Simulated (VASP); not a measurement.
# LiHfSe2 (P-3m1) in VASP: notebook

LiHfSe2 is run at these levels: PBEsol; tasks: single point, relaxation of cell and atoms.

Program: VASP 6.6.1. These are calculated values, not measurements. Logs are shortened: lines on timing, memory, paths and dates and some standing lists are left out, and cuts for length are marked.

### 1 The cell of the first run

It takes space group P-3m1 (No. 164, trigonal). The conventional cell has a = 3.653 Å, b = 3.653 Å, c = 6.599 Å, α = 90.00°, β = 90.00°, γ = 120.00°. Li (site symmetry -3m) has 6 Se at 2.67 Å and 2 Hf at 3.30 Å within 3.5 Å. Within 3.5 Å of Hf (site symmetry -3m) lie 6 Se at 2.68 Å and 2 Li at 3.30 Å. Within 3.5 Å of Se (site symmetry 3m) lie 3 Li at 2.67 Å and 3 Hf at 2.68 Å.

### 2 Single point, PBEsol

INCAR

```
SYSTEM = LiHfSe2
  ALGO = Normal
  EDIFF = 1E-6
  ENCUT = 520
  GGA = PS
  ISIF = 2
  ISMEAR = -1
  LASPH = .True.
  LCHARG = .True.
  LELF = .True.
  LREAL = .False.
  LVHAR = .True.
  LWAVE = .False.
  NBANDS = 20
  NELM = 80
  PREC = Accurate
  SIGMA = 0.1
```

KPOINTS

```
k-points
0
Gamma
  7 7 4
  0 0 0
```

POSCAR

```
LiHfSe2
1.0
    3.6532876446      0.0000000000      0.0000000000
   -1.8266438223      3.1638399075      0.0000000000
    0.0000000000      0.0000000000      6.5992686565
Li Hf Se
1 1 2
Direct
    0.0000000000      0.0000000000      0.5000000000
    0.0000000000      0.0000000000      0.0000000000
    0.3333333333      0.6666666667      0.2510580151
    0.6666666667      0.3333333333      0.7489419849
```

Potentials or basis: VASP PAW PBE potentials, release 64 (Li_sv, Hf_pv, Se).

Run with:

```sh
$ cat potpaw_PBE.64/Li_sv/POTCAR potpaw_PBE.64/Hf_pv/POTCAR potpaw_PBE.64/Se/POTCAR > POTCAR
$ mpirun -np 1 vasp_std > vasp.out
```

OUTCAR:

```text
SYSTEM = LiHfSe2
   EDIFF = 1E-6
   ENCUT = 520
   GGA = PS
   ISIF = 2
   ISMEAR = -1
   LASPH = .True.
   LREAL = .False.
   NELM = 80
   PREC = Accurate

 ion  position               nearest neighbor table
   1  0.000  0.000  0.500-   3 2.67   4 2.67   3 2.67   4 2.67   4 2.67   3 2.67
   2  0.000  0.000  0.000-   3 2.68   4 2.68   3 2.68   4 2.68   4 2.68   3 2.68
   3  0.333  0.667  0.251-   1 2.67   1 2.67   1 2.67   2 2.68   2 2.68   2 2.68
   4  0.667  0.333  0.749-   1 2.67   1 2.67   1 2.67   2 2.68   2 2.68   2 2.68

  LATTYP: Found a hexagonal cell.
 ALAT       =     3.6532876446
 C/A-ratio  =     1.8063917486

  Lattice vectors:

 A1 = (   3.6532876446,   0.0000000000,   0.0000000000)
 A2 = (  -1.8266438223,   3.1638399075,   0.0000000000)
 A3 = (   0.0000000000,   0.0000000000,   6.5992686565)

Analysis of symmetry for initial positions (statically):
=====================================================================
 Subroutine PRICEL returns:
 Original cell was already a primitive cell.

 Routine SETGRP: Setting up the symmetry group for a
 hexagonal supercell.

 Subroutine GETGRP returns: Found 12 space group operations
 (whereof 12 operations were pure point group operations)
 out of a pool of 24 trial point group operations.

The static configuration has the point symmetry D_3d.

Analysis of symmetry for dynamics (positions and initial velocities):
=====================================================================
 Subroutine PRICEL returns:
 Original cell was already a primitive cell.

 Routine SETGRP: Setting up the symmetry group for a
 hexagonal supercell.

 Subroutine GETGRP returns: Found 12 space group operations
 (whereof 12 operations were pure point group operations)
 out of a pool of 24 trial point group operations.

The dynamic configuration has the point symmetry D_3d.

 Subroutine INISYM returns: Found 12 space group operations
 (whereof 12 operations are pure point group operations),
 and found     1 'primitive' translations

----------------------------------------------------------------------------------------

                                     Primitive cell

  volume of cell :      76.2771

  direct lattice vectors                    reciprocal lattice vectors
     3.653287645  0.000000000  0.000000000     0.273726051  0.158035809  0.000000000
    -1.826643822  3.163839907  0.000000000     0.000000000  0.316071618  0.000000000
     0.000000000  0.000000000  6.599268656     0.000000000  0.000000000  0.151531943

  length of vectors
     3.653287645  3.653287645  6.599268656     0.316071618  0.316071618  0.151531943

  position of ions in fractional coordinates (direct lattice)
     0.000000000  0.000000000  0.500000000
     0.000000000  0.000000000  0.000000000
     0.333333333  0.666666667  0.251058015
     0.666666667  0.333333333  0.748941985

  ion indices of the primitive-cell ions
   primitive index   ion index
                 1           1
                 2           2
                 3           3
                 4           4

----------------------------------------------------------------------------------------

 KPOINTS: k-points

Automatic generation of k-mesh.
 Grid dimensions read from file:
 generate k-points for:    7    7    4

 Generating k-lattice:

  Cartesian coordinates                     Fractional coordinates (reciprocal lattice)
     0.039103722  0.022576544  0.000000000     0.142857143  0.000000000  0.000000000
     0.000000000  0.045153088  0.000000000     0.000000000  0.142857143  0.000000000
     0.000000000  0.000000000  0.037882986     0.000000000  0.000000000  0.250000000

  Length of vectors
     0.045153088  0.045153088  0.037882986

  Shift w.r.t. Gamma in fractional coordinates (k-lattice)
     0.000000000  0.000000000  0.000000000

 Subroutine IBZKPT returns following result:
 ===========================================

 Found     28 irreducible k-points:

 Following reciprocal coordinates:
            Coordinates               Weight
  0.000000  0.000000  0.000000      1.000000
  0.142857  0.000000  0.000000      6.000000
  0.285714  0.000000  0.000000      6.000000
  0.428571 -0.000000  0.000000      6.000000
  0.142857  0.142857  0.000000      6.000000
  0.285714  0.142857  0.000000     12.000000
[... 16 lines left out ...]
  0.285714  0.000000  0.500000      6.000000
  0.428571 -0.000000  0.500000      6.000000
 [... further k-points ...]
   k-points           NKPTS =     28   k-points in BZ     NKDIM =     28   number of bands    NBANDS=     20
   number of dos      NEDOS =    301   number of ions     NIONS =      4
   total plane-waves  NPLWV =  39200
   dimension x,y,z NGX =    28 NGY =   28 NGZ =   50
   dimension x,y,z NGXF=    56 NGYF=   56 NGZF=  100
   ions per type =               1   1   2
   NGX,Y,Z   is equivalent  to a cutoff of  12.74, 12.74, 12.60 a.u.
   NGXF,Y,Z  is equivalent  to a cutoff of  25.48, 25.48, 25.19 a.u.
 SYSTEM =  LiHfSe2
[... 41 lines left out ...]
  energy-cutoff  :      520.00
  volume of cell :       76.28
 maximum number of plane-waves:      2064
 NGX is ok and might be reduce to    28
   NGX = 13   NGY = 13   NGZ = 25

 number of electron      24.9999992 magnetization

 Free energy of the ion-electron system (eV)
  ---------------------------------------------------
  ext. energy  EPLUGINS =         0.00000000
  ---------------------------------------------------
  free energy    TOTEN  =       -25.53389039 eV

  energy without entropy =      -25.48768900  energy(sigma->0) =      -25.51078970

 E-fermi :   5.2685     XC(G=0): -10.2395

 val. band max:        5.2327527357   @ k =   0.0000   0.0000   0.0000
 cond. band min:       5.3713706301   @ k =   0.4286   0.1429   0.0000
 fundamental gap:      0.1386178944
 Fermi energy:         5.2685446033

 k-point     1 :       0.0000    0.0000    0.0000
  band No.  band energies     occupation
      1     -40.9786      2.00000
      2     -26.3824      2.00000
      3     -26.3523      2.00000
      4     -26.3523      2.00000
      5      -9.7207      2.00000
      6      -8.5595      2.00000
[... 12 lines left out ...]
     19       8.6702      0.00000
     20      11.6773      0.00000

 k-point     2 :       0.1429    0.0000    0.0000
  band No.  band energies     occupation
      1     -40.9783      2.00000
      2     -26.3864      2.00000
      3     -26.3750      2.00000
      4     -26.3600      2.00000
      5      -9.5109      2.00000
      6      -8.5094      2.00000
[... 12 lines left out ...]
     19      10.1966      0.00000
     20      11.9138      0.00000

 k-point     3 :       0.2857    0.0000    0.0000
  band No.  band energies     occupation
      1     -40.9776      2.00000
      2     -26.4615      2.00000
      3     -26.3771      2.00000
      4     -26.3584      2.00000
      5      -8.9858      2.00000
      6      -8.3902      2.00000
[... 12 lines left out ...]
     19      10.1315      0.00000
     20      11.7095      0.00000

 k-point     4 :       0.4286   -0.0000    0.0000
  band No.  band energies     occupation
      1     -40.9770      2.00000
      2     -26.5208      2.00000
      3     -26.3908      2.00000
      4     -26.3450      2.00000
      5      -8.5025      2.00000
      6      -8.2675      2.00000
[... 12 lines left out ...]
     19      10.2442      0.00000
     20      11.4055      0.00000

 k-point     5 :       0.1429    0.1429    0.0000
  band No.  band energies     occupation
      1     -40.9778      2.00000
      2     -26.4358      2.00000
      3     -26.3778      2.00000
      4     -26.3627      2.00000
      5      -9.1403      2.00000
      6      -8.4248      2.00000
[... 12 lines left out ...]
     19      11.3365      0.00000
     20      11.8408      0.00000
[... 353 lines left out ...]
      6      -8.8936      2.00000
[... 12 lines left out ...]
     19       9.3462      0.00000
     20      11.9812      0.00000

 k-point    22 :       0.1429    0.0000    0.5000
  band No.  band energies     occupation
      1     -40.9784      2.00000
      2     -26.3864      2.00000
      3     -26.3749      2.00000
      4     -26.3600      2.00000
      5      -9.2836      2.00000
      6      -8.8209      2.00000
[... 12 lines left out ...]
     19      10.4681      0.00000
     20      11.5838      0.00000

 k-point    23 :       0.2857    0.0000    0.5000
  band No.  band energies     occupation
      1     -40.9776      2.00000
      2     -26.4615      2.00000
      3     -26.3771      2.00000
      4     -26.3583      2.00000
      5      -8.8072      2.00000
      6      -8.6002      2.00000
[... 12 lines left out ...]
     19      10.0573      0.00000
     20      12.4620      0.00000

 k-point    24 :       0.4286   -0.0000    0.5000
  band No.  band energies     occupation
      1     -40.9770      2.00000
      2     -26.5208      2.00000
      3     -26.3908      2.00000
      4     -26.3449      2.00000
      5      -8.5812      2.00000
      6      -8.1728      2.00000
[... 12 lines left out ...]
     19       9.5349      0.00000
     20      10.9614      0.00000

 [... further k-points ...]
[... 5 lines left out ...]
  --------------------------------------------------------------------------------------
  -------------------------------------------------------------------------------------
  Total       -0.0791542     -0.0791542     -0.0867443     -0.0000000      0.0000000      0.0000000
  in kB       -1.6626095     -1.6626095     -1.8220381     -0.0000000      0.0000000      0.0000000
  external PRESSURE =      -1.7157524 kB  Pullay stress =       0.0000000 kB

 VOLUME and BASIS-vectors are now :
 -----------------------------------------------------------------------------
  energy-cutoff  :      520.00
  volume of cell :       76.28
      direct lattice vectors                 reciprocal lattice vectors
     3.653287645  0.000000000  0.000000000     0.273726051  0.158035809  0.000000000
    -1.826643822  3.163839907  0.000000000     0.000000000  0.316071618  0.000000000
     0.000000000  0.000000000  6.599268656     0.000000000  0.000000000  0.151531943

 POSITION                                       TOTAL-FORCE (eV/Angst)
 -----------------------------------------------------------------------------------
      0.00000      0.00000      3.29963         0.000000      0.000000      0.000000
      0.00000      0.00000      0.00000         0.000000      0.000000      0.000000
     -0.00000      2.10923      1.65680        -0.000000     -0.000000     -0.031660
      1.82664      1.05461      4.94247         0.000000      0.000000      0.031660
 -----------------------------------------------------------------------------------
    total drift:                                0.000000      0.000000      0.000000

  FREE ENERGIE OF THE ION-ELECTRON SYSTEM (eV)
  ---------------------------------------------------
  free  energy   TOTEN  =       -25.5338903905 eV

  energy  without entropy=      -25.4876890002  energy(sigma->0) =      -25.51078970
```

Run time: 65 s. Hardware: 1 thread of Intel Xeon 8259CL, shared host; peak memory 0.21 GiB.

Results:

| Quantity | Value |
| --- | --- |
| Free energy | -25.5339 eV |
| Largest force | 0.032 eV/Å |
| Band gap on the k mesh | zero (an odd number of electrons rules out a gap without spin polarisation) |

Forces in eV/Å, atoms in the order of the input:
```
Li   0.000  0.000  0.000
Hf   0.000  0.000  0.000
Se   0.000  0.000 -0.032
Se   0.000  0.000  0.032
```

Levels at points of the mesh, in eV from the Fermi level:
```tsv
k point	band 10	band 11	band 12	band 13	band 14	band 15
(0.00, 0.00, 0.00)	-2.29	-1.32	-1.32	-0.04	0.67	0.67
(0.00, 0.00, 0.50)	-3.35	-1.43	-1.43	0.60	0.60	0.66
```

Caveat: the cutoff is under 1.25 times the usual one of these potentials, so pressure, stress and relaxed cells hold a basis-set (Pulay) error; the PAW data sets were made with another functional, which shifts forces and pressure a little; spin-orbit coupling is left out, which moves the levels of the heavy elements; an odd number of electrons without spin polarisation forces a metal; a magnetic or distorted state may lie lower.

### 3 Single point, PBEsol

INCAR

```
PREC = Accurate
ENCUT = 520
EDIFF = 1E-6
ISMEAR = -1
SIGMA = 0.1
LREAL = False
LASPH = True
NELM = 80
ALGO = Normal
ISIF = 2
LWAVE = False
LCHARG = False
GGA = PS
NBANDS = 20
```

KPOINTS

```
Automatic mesh
0
Gamma
  10 10 5
```

POSCAR is that of step 2.

Potentials or basis: VASP PAW PBE potentials, release 64 (Li_sv, Hf_pv, Se).

Run with:

```sh
$ cat potpaw_PBE.64/Li_sv/POTCAR potpaw_PBE.64/Hf_pv/POTCAR potpaw_PBE.64/Se/POTCAR > POTCAR
$ mpirun -np 1 vasp_std > vasp.out
```

It took 1.9 min on 1 thread of Intel Xeon 8259CL, shared host; peak memory 0.25 GiB.

It converged, with:

```
Free energy            : -25.5361 eV
Largest force          : 0.038 eV/Å
Band gap on the k mesh : zero (an odd number of electrons rules out a gap without spin polarisation)
```

Forces in eV/Å, atoms in the order of the input:
```
Li   0.000  0.000  0.000
Hf   0.000  0.000  0.000
Se   0.000  0.000 -0.038
Se   0.000  0.000  0.038
```

Levels at points of the mesh, in eV from the Fermi level:
| k point | band 10 | band 11 | band 12 | band 13 | band 14 | band 15 | band 16 | band 17 |
| --- | --- | --- | --- | --- | --- | --- | --- | --- |
| (0.00, 0.00, 0.00) | -2.27 | -1.30 | -1.30 | -0.01 | 0.69 | 0.69 | 2.62 | 3.28 |
| (0.50, 0.00, 0.00) | -4.29 | -3.53 | -2.79 | -0.81 | 2.85 | 2.86 | 3.11 | 3.22 |

Caveat: the cutoff is under 1.25 times the usual one of these potentials, so pressure, stress and relaxed cells hold a basis-set (Pulay) error; the PAW data sets were made with another functional, which shifts forces and pressure a little; spin-orbit coupling is left out, which moves the levels of the heavy elements; an odd number of electrons without spin polarisation forces a metal; a magnetic or distorted state may lie lower.

### 4 Relaxation of cell and atoms, PBEsol

This run uses another cell than the first one, of 19.62 Å³/atom.

INCAR

```
SYSTEM = LiHfSe2
PREC     = Accurate       ! precision mode
ENCUT    = 600            ! plane-wave cutoff, eV
EDIFF    = 1E-7           ! SCF threshold, eV
ISMEAR   = -1             ! smearing method
SIGMA    = 0.1            ! smearing width, eV
LREAL    = .False.        ! projectors in reciprocal space
LASPH    = .True.         ! aspherical terms in the spheres
NELM     = 60             ! most SCF steps
ALGO     = Normal         ! electronic algorithm
ISIF     = 3              ! what is computed and relaxed
LWAVE    = .False.        ! write WAVECAR
LCHARG   = .False.        ! write CHGCAR
GGA      = PS             ! functional
IBRION   = 2              ! ionic algorithm
NSW      = 60             ! ionic steps
EDIFFG   = -0.02          ! ionic threshold
```

KPOINTS

```
regular mesh
0
Gamma
  7 7 4
  0 0 0
```

POSCAR

```
LiHfSe2
1.0
    3.7059775200      0.0000000000      0.0000000000
   -1.8529887600      3.2094706800      0.0000000000
    0.0000000000      0.0000000000      6.5995639700
Li Hf Se
1 1 2
Direct
    0.0000000000      0.0000000000      0.5000000000
    0.0000000000      0.0000000000      0.0000000000
    0.3333333300      0.6666666700      0.2483033900
    0.6666666700      0.3333333300      0.7516966100
```

Run with:

```sh
$ cat potpaw_PBE.64/Li_sv/POTCAR potpaw_PBE.64/Hf_pv/POTCAR potpaw_PBE.64/Se/POTCAR > POTCAR
$ mpirun -np 1 vasp_std > vasp.out
```

Wall time 5 min (1 thread of Intel Xeon 8259CL, shared host); peak memory 0.25 GiB.

The run converged. Its results:

| Property | Result |
| --- | --- |
| Free energy | -25.5352 eV |
| Relaxed volume | 19.08 Å³/atom |
| Relaxed cell | a = 3.651 Å, b = 3.651 Å, c = 6.612 Å, α = 90.00°, β = 90.00°, γ = 120.00° |
| Space group after relaxing (to 0.1 Å) | P-3m1 (No. 164) |
| Energy gained by relaxing | 4.2 meV/atom |
| Ionic steps | 7 |
| Pressure after relaxing | 0.0 GPa |
| Largest force after relaxing | 0.016 eV/Å |
| Band gap on the k mesh | zero (an odd number of electrons rules out a gap without spin polarisation) |

Forces in eV/Å, atoms in the order of the input:
```
Li   0.000  0.000  0.000
Hf   0.000  0.000  0.000
Se   0.000  0.000  0.016
Se   0.000  0.000 -0.016
```

Stress tensor (GPa, compression positive):
```
 0.00  0.00  0.00
 0.00  0.00  0.00
 0.00  0.00 -0.09
```

Step by step:
```tsv
step	energy change (eV)	largest force (eV/Å)	pressure (GPa)	volume (Å³)
1	0.0000	0.0227	-1.86	78.50
2	-0.0105	0.2588	1.01	75.93
3	-0.0123	0.1779	0.17	76.64
4	-0.0161	0.0789	0.05	76.43
5	-0.0167	0.0207	-0.01	76.31
6	-0.0167	0.0238	-0.01	76.32
7	-0.0167	0.0159	-0.03	76.30
```

Final structure:
```
Li Hf Se
1.0
     3.65056    0.00000    0.00000
    -1.82528    3.16148    0.00000
     0.00000    0.00000    6.61152
Li Hf Se
1 1 2
Direct
  0.00000 0.00000 0.50000
  0.00000 0.00000 0.00000
  0.33333 0.66667 0.25023
  0.66667 0.33333 0.74977
```

Levels at points of the mesh, in eV from the Fermi level:
| k point | band 9 | band 10 | band 11 | band 12 | band 13 | band 14 | band 15 | band 16 |
| --- | --- | --- | --- | --- | --- | --- | --- | --- |
| (0.00, 0.00, 0.00) | -3.39 | -2.31 | -1.32 | -1.32 | -0.04 | 0.67 | 0.67 | 2.60 |
| (0.00, 0.00, 0.50) | -3.36 | -3.36 | -1.42 | -1.42 | 0.60 | 0.60 | 0.67 | 3.62 |

Caveat: the cutoff is under 1.25 times the usual one of these potentials, so pressure, stress and relaxed cells hold a basis-set (Pulay) error; the PAW data sets were made with another functional, which shifts forces and pressure a little; spin-orbit coupling is left out, which moves the levels of the heavy elements; an odd number of electrons without spin polarisation forces a metal; a magnetic or distorted state may lie lower.

### 5 Summary

```tsv
task	cell	k mesh	cutoff (eV)	gap on the mesh (eV)	largest force (eV/Å)
single point	a = 3.653, b = 3.653, c = 6.599 Å, angles 90.0, 90.0, 120.0°, 4 atoms, atomic positions A	7 × 7 × 4	520	none	0.03
single point	a = 3.653, b = 3.653, c = 6.599 Å, angles 90.0, 90.0, 120.0°, 4 atoms, atomic positions A	10 × 10 × 5	520	none	0.04
relaxation of cell and atoms	relaxed from a = 3.706, b = 3.706, c = 6.600 Å, angles 90.0, 90.0, 120.0°, 4 atoms, atomic positions B	7 × 7 × 4	600	none	0.02
```

Alike in all rows: level PBEsol; potentials or basis VASP PAW PBE potentials, release 64 (Li_sv, Hf_pv, Se); no spin polarisation; smearing fermi-dirac 0.1 eV.

Caveats: the cutoff is under 1.25 times the usual one of these potentials, so pressure, stress and relaxed cells hold a basis-set (Pulay) error; the PAW data sets were made with another functional, which shifts forces and pressure a little; spin-orbit coupling is left out, which moves the levels of the heavy elements; an odd number of electrons without spin polarisation forces a metal; a magnetic or distorted state may lie lower.

Absolute energies hang on the potentials; compare differences alone.

The gap in the log of VASP goes by the Fermi energy; the results here count the filled bands.